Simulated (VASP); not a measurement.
# P (R-3m) in VASP: a series of runs

Runs on P. Level: revPBE. Tasks: single point, molecular dynamics.

Everything below comes from runs of VASP 6.6.1. Logs are shortened: lines on timing, memory, paths and dates and some standing lists are left out, and cuts for length are marked.

**1. The undisturbed crystal**

The structure is trigonal, space group R-3m (No. 166). Conventional cell: a = 3.451 Å, b = 3.451 Å, c = 9.389 Å, α = 90.00°, β = 90.00°, γ = 120.00°. P (site symmetry 3m) is surrounded by 3 P at 2.29 Å.

This isn't the form of P at room conditions, which is orthorhombic.

**2. Single point, revPBE, collinear spin, typed start (cell strained at random at fixed volume)**

Input file INCAR:

```
SYSTEM = P
  PREC = Accurate
  ENCUT = 520
  EDIFF = 1E-6
  ISMEAR = 0
  SIGMA = 0.05
  LREAL = .FALSE.
  LASPH = .TRUE.
  NELM = 150
  ALGO = Normal
  ISIF = 2
  LWAVE = .FALSE.
  LCHARG = .TRUE.
  ISPIN = 2
  MAGMOM = 0.5 -0.5
  LORBIT = 11
  GGA = RE
  LELF = .TRUE.
  LVHAR = .TRUE.
  NBANDS = 16
```

Input file KPOINTS:

```
regular mesh
0
G
  6 6 6
  0 0 0
```

Input file POSCAR:

```
P
1.0
    1.7253850000      0.9940990000      3.1749990000
   -1.7319870000      0.9493470000      3.1928860000
   -0.0420570000     -1.9602900000      3.1893050000
P
2
Direct
    0.7754276411      0.7637524783      0.7755393164
    0.2280607738      0.2257186682      0.2291851346
```

Potentials or basis: VASP PAW PBE potentials, release 64 (P).

Launch:

```console
$ cat potpaw_PBE.64/P/POTCAR > POTCAR
$ mpirun -np 1 vasp_std > vasp.out
```

OUTCAR:

```text
SYSTEM = P
   PREC = Accurate
   ENCUT = 520
   EDIFF = 1E-6
   ISMEAR = 0
   LREAL = .FALSE.
   LASPH = .TRUE.
   NELM = 150
   ISIF = 2
   ISPIN = 2
   LORBIT = 11
   GGA = RE

 ion  position               nearest neighbor table
   1  0.775  0.764  0.776-   2 2.27   2 2.28   2 2.35   2 2.80   2 2.81   2 2.85
   2  0.228  0.226  0.229-   1 2.27   1 2.28   1 2.35   1 2.80   1 2.81   1 2.85

  LATTYP: Found a triclinic cell.
 ALAT       =     3.4577078871
 B/A-ratio  =     0.9731295501
 C/A-ratio  =     1.0838895141
 COS(alpha) =     0.0009470656
 COS(beta)  =     0.4593818848
 COS(gamma) =     0.4910030274

  Lattice vectors:

 A1 = (  -3.4573720000,  -0.0447520000,   0.0178870000)
 A2 = (  -1.6899300000,   2.9096370000,   0.0035810000)
 A3 = (  -1.7253850000,  -0.9940990000,  -3.1749990000)

Analysis of symmetry for initial positions (statically):
=====================================================================
 Subroutine PRICEL returns:
 Original cell was already a primitive cell.

 Routine SETGRP: Setting up the symmetry group for a
 triclinic supercell.

 Subroutine GETGRP returns: Found  2 space group operations
 (whereof  1 operations were pure point group operations)
 out of a pool of  2 trial point group operations.

The static configuration has the point symmetry C_1 .
 The point group associated with its full space group is S_2 .

Analysis of symmetry for dynamics (positions and initial velocities):
=====================================================================
 Subroutine PRICEL returns:
 Original cell was already a primitive cell.

 Routine SETGRP: Setting up the symmetry group for a
 triclinic supercell.

 Subroutine GETGRP returns: Found  2 space group operations
 (whereof  1 operations were pure point group operations)
 out of a pool of  2 trial point group operations.

The dynamic configuration has the point symmetry C_1 .
 The point group associated with its full space group is S_2 .

Analysis of structural, dynamic, and magnetic symmetry:
=====================================================================
 Subroutine PRICEL returns:
 Original cell was already a primitive cell.

 Routine SETGRP: Setting up the symmetry group for a
 triclinic supercell.

 Subroutine GETGRP returns: Found  2 space group operations
 (whereof  1 operations were pure point group operations)
 out of a pool of  2 trial point group operations.

The overall configuration has the point symmetry C_1 .
 The point group associated with its full space group is S_2 .

 Subroutine INISYM returns: Found  2 space group operations
 (whereof  1 operations are pure point group operations),
 and found     1 'primitive' translations

----------------------------------------------------------------------------------------

                                     Primitive cell

  volume of cell :      32.2875

  direct lattice vectors                    reciprocal lattice vectors
     1.725385000  0.994099000  3.174999000     0.287626801  0.166923974  0.106391868
    -1.731987000  0.949347000  3.192886000    -0.290961349  0.174566518  0.103459543
    -0.042057000 -1.960290000  3.189305000     0.004951427 -0.340937741  0.104057592

  length of vectors
     3.747773322  3.754405373  3.743817845     0.349159018  0.354733495  0.356498306

  position of ions in fractional coordinates (direct lattice)
     0.775427641  0.763752478  0.775539316
     0.228060774  0.225718668  0.229185135

  ion indices of the primitive-cell ions
   primitive index   ion index
                 1           1
                 2           2

----------------------------------------------------------------------------------------

 KPOINTS: regular mesh

Automatic generation of k-mesh.
 Grid dimensions read from file:
 generate k-points for:    6    6    6

 Generating k-lattice:

  Cartesian coordinates                     Fractional coordinates (reciprocal lattice)
     0.047937800  0.027820662  0.017731978     0.166666667 -0.000000000  0.000000000
    -0.048493558  0.029094420  0.017243257    -0.000000000  0.166666667  0.000000000
     0.000825238 -0.056822957  0.017342932     0.000000000  0.000000000  0.166666667

  Length of vectors
     0.058193170  0.059122249  0.059416384

  Shift w.r.t. Gamma in fractional coordinates (k-lattice)
     0.000000000  0.000000000  0.000000000

 Subroutine IBZKPT returns following result:
 ===========================================

 Found    112 irreducible k-points:

 Following reciprocal coordinates:
            Coordinates               Weight
  0.000000  0.000000  0.000000      1.000000
  0.166667 -0.000000  0.000000      2.000000
  0.333333 -0.000000  0.000000      2.000000
  0.500000  0.000000  0.000000      1.000000
 -0.000000  0.166667  0.000000      2.000000
  0.166667  0.166667  0.000000      2.000000
[... 16 lines left out ...]
  0.333333  0.000000  0.166667      2.000000
  0.500000  0.000000  0.166667      2.000000
 [... further k-points ...]
   k-points           NKPTS =    112   k-points in BZ     NKDIM =    112   number of bands    NBANDS=     16
   number of dos      NEDOS =    301   number of ions     NIONS =      2
   total plane-waves  NPLWV =  21952
   dimension x,y,z NGX =    28 NGY =   28 NGZ =   28
   dimension x,y,z NGXF=    56 NGYF=   56 NGZF=   56
   ions per type =               2
   NGX,Y,Z   is equivalent  to a cutoff of  12.42, 12.40, 12.43 a.u.
   NGXF,Y,Z  is equivalent  to a cutoff of  24.84, 24.80, 24.87 a.u.
 SYSTEM =  P
   PREC   = accura    normal or accurate (medium, high low for compatibility)
   ISTART =      0    job   : 0-new  1-cont  2-samecut
   ICHARG =      2    charge: 1-file 2-atom 10-const
   ISPIN  =      2    spin polarized calculation?
   LNONCOLLINEAR =      F non collinear calculations
   LSORBIT =      F    spin-orbit coupling
   LASPH  =      T    aspherical Exc in radial PAW
   ENCUT  =  520.0 eV  38.22 Ry    6.18 a.u.   6.97  6.98  6.96*2*pi/ulx,y,z
   NELM   =    150;   NELMIN=  2; NELMDL= -5     # of ELM steps
   EDIFF  = 0.1E-05   stopping-criterion for ELM
   LREAL  =      F    real-space projection
   EDIFFG = 0.1E-04   stopping-criterion for IOM
   NSW    =      0    number of steps for IOM
   IBRION =     -1    ionic relax: 0-MD 1-quasi-New 2-CG
   NFREE  =      0    steps in history (QN), initial steepest desc. (CG)
   ISIF   =      2    stress and relaxation
   ISYM   =      2    0-nonsym 1-usesym 2-fastsym
   POTIM  = 0.5000    time-step for ionic-motion
   TEBEG  =    0.0;   TEEND  =   0.0 temperature during run
   PSTRESS=    0.0 pullay stress
   NELECT =      10.0000    total number of electrons
   NUPDOWN=      -1.0000    fix difference up-down
   EMIN   =  10.00;   EMAX   =-10.00  energy-range for DOS
   EFERMI =   0.00;   METHOD = LEGACY
   ISMEAR =     0;   SIGMA  =   0.05  broadening in eV -4-tet -1-fermi 0-gaus
   EFERMI_NEDOS =   21; number of points for ismear=-14 and -15
   IALGO  =     38    algorithm
   IMIX   =      4    mixing-type and parameters
     AMIX     =   0.40;   BMIX     =  1.00
     AMIX_MAG =   1.60;   BMIX_MAG =  1.00
  volume/ion in A,a.u.               =      16.14       108.94
  Fermi-wavevector in a.u.,A,eV,Ry     =   1.107635  2.093128 16.692394  1.226856
  Thomas-Fermi vector in A             =   2.244152
   LORBIT       =     11    0 simple, 1 ext, 2 COOP (PROOUT), +10 PAW based schemes
   GGA     = RE    functional components
   LHFCALC =     F    Hartree Fock is set to
   AEXX    =    0.0000 exact exchange contribution
   IVDW    =     0    specifies the selected vdW correction
   LEPSILON=     F    determine dielectric tensor
   LRPA    =     F    only Hartree local field effects (RPA)
 spin polarized calculation
 Gauss-broadening in eV      SIGMA  =   0.05
  energy-cutoff  :      520.00
  volume of cell :       32.29
 maximum number of plane-waves:       886
   NGX = 13   NGY = 13   NGZ = 13

 number of electron      10.0000000 magnetization      -0.0000000

 number of electron      10.0000000 magnetization       0.0000000

 Free energy of the ion-electron system (eV)
  ---------------------------------------------------
  ext. energy  EPLUGINS =         0.00000000
  ---------------------------------------------------
  free energy    TOTEN  =       -10.01272711 eV

  energy without entropy =      -10.01182668  energy(sigma->0) =      -10.01227689

 E-fermi :   9.1329     XC(G=0): -10.7220

 val. band max:        9.0824084739   @ k =   0.3333   0.3333   0.3333
 cond. band min:       9.1360036977   @ k =  -0.3333   0.0000   0.1667
 fundamental gap:      0.0535952238
 Fermi energy:         9.1328877270

 spin component 1

 k-point     1 :       0.0000    0.0000    0.0000
  band No.  band energies     occupation
      1      -7.4965      1.00000
      2       5.2072      1.00000
      3       5.4653      1.00000
      4       6.2677      1.00000
      5       6.4465      1.00000
      6      10.4704      0.00000
[... 8 lines left out ...]
     15      21.1539      0.00000
     16      31.1664      0.00000

 k-point     2 :       0.1667   -0.0000    0.0000
  band No.  band energies     occupation
      1      -7.0548      1.00000
      2       2.7074      1.00000
      3       5.5915      1.00000
      4       6.0311      1.00000
      5       7.0831      1.00000
      6      11.0098      0.00000
[... 8 lines left out ...]
     15      22.5968      0.00000
     16      27.7971      0.00000

 k-point     3 :       0.3333   -0.0000    0.0000
  band No.  band energies     occupation
      1      -5.7626      1.00000
      2      -0.5123      1.00000
      3       5.3001      1.00000
      4       5.6222      1.00000
      5       8.0821      1.00000
      6       9.3984      0.00000
[... 8 lines left out ...]
     15      24.7507      0.00000
     16      25.8637      0.00000
[... 362 lines left out ...]
 k-point    23 :       0.3333    0.0000    0.1667
  band No.  band energies     occupation
      1      -5.9562      1.00000
      2       0.6303      1.00000
      3       3.9314      1.00000
      4       4.6929      1.00000
      5       6.9397      1.00000
      6      11.0986      0.00000
[... 8 lines left out ...]
     15      25.0358      0.00000
     16      26.0631      0.00000

 k-point    24 :       0.5000    0.0000    0.1667
  band No.  band energies     occupation
      1      -4.2779      1.00000
      2      -2.0181      1.00000
      3       3.4844      1.00000
      4       4.6367      1.00000
      5       6.5486      1.00000
      6      10.0216      0.00000
[... 8 lines left out ...]
     15      26.1224      0.00000
     16      26.6253      0.00000

 [... further k-points ...]

 spin component 2

 k-point     1 :       0.0000    0.0000    0.0000
  band No.  band energies     occupation
      1      -7.4965      1.00000
      2       5.2072      1.00000
      3       5.4653      1.00000
      4       6.2677      1.00000
      5       6.4465      1.00000
      6      10.4704      0.00000
[... 8 lines left out ...]
     15      21.1539      0.00000
     16      30.9832      0.00000

 k-point     2 :       0.1667   -0.0000    0.0000
  band No.  band energies     occupation
      1      -7.0548      1.00000
      2       2.7074      1.00000
      3       5.5915      1.00000
      4       6.0311      1.00000
      5       7.0831      1.00000
      6      11.0098      0.00000
[... 8 lines left out ...]
     15      22.5968      0.00000
     16      27.7971      0.00000

 k-point     3 :       0.3333   -0.0000    0.0000
  band No.  band energies     occupation
      1      -5.7626      1.00000
      2      -0.5123      1.00000
      3       5.3001      1.00000
      4       5.6222      1.00000
      5       8.0821      1.00000
      6       9.3984      0.00000
[... 8 lines left out ...]
     15      24.7507      0.00000
     16      25.8637      0.00000
[... 362 lines left out ...]
 k-point    23 :       0.3333    0.0000    0.1667
  band No.  band energies     occupation
      1      -5.9562      1.00000
      2       0.6303      1.00000
      3       3.9314      1.00000
      4       4.6929      1.00000
      5       6.9397      1.00000
      6      11.0986      0.00000
[... 8 lines left out ...]
     15      25.0358      0.00000
     16      26.0631      0.00000

 k-point    24 :       0.5000    0.0000    0.1667
  band No.  band energies     occupation
      1      -4.2779      1.00000
      2      -2.0181      1.00000
      3       3.4844      1.00000
      4       4.6367      1.00000
      5       6.5486      1.00000
      6      10.0216      0.00000
[... 8 lines left out ...]
     15      26.1224      0.00000
     16      26.6253      0.00000

 [... further k-points ...]

------------------------ aborting loop because EDIFF is reached ----------------------------------------

  FORCE on cell =-STRESS in cart. coord.  units (eV):
  Direction    XX          YY          ZZ          XY          YZ          ZX
  --------------------------------------------------------------------------------------
  -------------------------------------------------------------------------------------
  Total        0.5153749      0.9976918      0.0590130     -0.3076543      0.1537354      0.4103327
  in kB       25.5740745     49.5077363      2.9283578    -15.2665070      7.6287023     20.3616403
  external PRESSURE =      26.0033895 kB  Pullay stress =       0.0000000 kB

 VOLUME and BASIS-vectors are now :
 -----------------------------------------------------------------------------
  energy-cutoff  :      520.00
  volume of cell :       32.29
      direct lattice vectors                 reciprocal lattice vectors
     1.725385000  0.994099000  3.174999000     0.287626801  0.166923974  0.106391868
    -1.731987000  0.949347000  3.192886000    -0.290961349  0.174566518  0.103459543
    -0.042057000 -1.960290000  3.189305000     0.004951427 -0.340937741  0.104057592

 POSITION                                       TOTAL-FORCE (eV/Angst)
 -----------------------------------------------------------------------------------
     -0.01752     -0.02436      7.37399        -0.063822      0.069225      0.174228
     -0.00709     -0.00827      2.17573         0.063822     -0.069225     -0.174228
 -----------------------------------------------------------------------------------
    total drift:                               -0.000001      0.000000      0.000001

  FREE ENERGIE OF THE ION-ELECTRON SYSTEM (eV)
  ---------------------------------------------------
  free  energy   TOTEN  =       -10.0127271051 eV

  energy  without entropy=      -10.0118266821  energy(sigma->0) =      -10.01227689

 total charge

# of ion       s       p       d       tot
------------------------------------------
    1        1.096   1.328   0.000   2.424
    2        1.096   1.328   0.000   2.424
--------------------------------------------------
tot          2.192   2.656   0.000   4.848

 magnetization (x)

# of ion       s       p       d       tot
------------------------------------------
    1       -0.000  -0.000   0.000  -0.000
    2        0.000   0.000   0.000   0.000
--------------------------------------------------
tot          0.000   0.000   0.000   0.000
```

It took 60 s on 1 thread of AMD EPYC 9R45 (Zen 5), shared host; peak memory 0.18 GiB.

Results:

```yaml
Free_energy: -10.0127 eV
Pressure: 2.6 GPa
Largest_force: 0.198 eV/Å
Band_gap_on_the_k_mesh: none (metal or under the smearing width)
Net_moment: 0.00 μB per cell
Valence_electrons_inside_the_program's_atomic_spheres: P 2.42
```

Forces on the atoms (eV/Å):
```
P   -0.064  0.069  0.174
P    0.064 -0.069 -0.174
```

Levels at points of the mesh, in eV from the Fermi level:
Spin up:
| k point | band 2 | band 3 | band 4 | band 5 | band 6 | band 7 | band 8 | band 9 |
| --- | --- | --- | --- | --- | --- | --- | --- | --- |
| (0.00, 0.00, 0.00) | -3.93 | -3.67 | -2.87 | -2.69 | 1.34 | 2.37 | 2.95 | 5.51 |
| (0.50, 0.00, 0.00) | -11.92 | -3.79 | -3.67 | -0.96 | 0.05 | 0.09 | 0.67 | 8.09 |
| (0.00, 0.50, 0.00) | -12.08 | -3.89 | -3.63 | -0.92 | -0.32 | -0.16 | 0.35 | 8.13 |
| (0.50, 0.50, 0.00) | -10.17 | -7.05 | -5.72 | -5.35 | 0.01 | 5.78 | 7.25 | 8.10 |
| (0.00, 0.00, 0.50) | -11.95 | -4.00 | -3.58 | -1.06 | -0.50 | -0.12 | 0.31 | 8.20 |
| (0.50, 0.00, 0.50) | -10.30 | -6.96 | -5.75 | -5.31 | 0.10 | 5.78 | 7.23 | 8.17 |
| (0.00, 0.50, 0.50) | -9.92 | -6.89 | -5.69 | -5.13 | 0.18 | 6.01 | 7.55 | 7.79 |
| (0.50, 0.50, 0.50) | -11.17 | -2.79 | -2.63 | -0.47 | 0.17 | 0.60 | 2.32 | 8.58 |
Spin down:
```tsv
k point	band 3	band 4	band 5	band 6	band 7	band 8
(0.00, 0.00, 0.00)	-3.67	-2.87	-2.69	1.34	2.37	2.95
(0.50, 0.00, 0.00)	-3.79	-3.67	-0.96	0.05	0.09	0.67
(0.00, 0.50, 0.00)	-3.89	-3.63	-0.92	-0.32	-0.16	0.35
(0.50, 0.50, 0.00)	-7.05	-5.72	-5.35	0.01	5.78	7.25
(0.00, 0.00, 0.50)	-4.00	-3.58	-1.06	-0.50	-0.12	0.31
(0.50, 0.00, 0.50)	-6.96	-5.75	-5.31	0.10	5.78	7.23
(0.00, 0.50, 0.50)	-6.89	-5.69	-5.13	0.18	6.01	7.55
(0.50, 0.50, 0.50)	-2.79	-2.63	-0.47	0.17	0.60	2.32
```

Caveat: the k mesh is coarse (spacing up to 0.37 Å⁻¹), so the values aren't converged; the PAW data sets were made with another functional, which shifts forces and pressure a little.

[end of part 1 of 2]
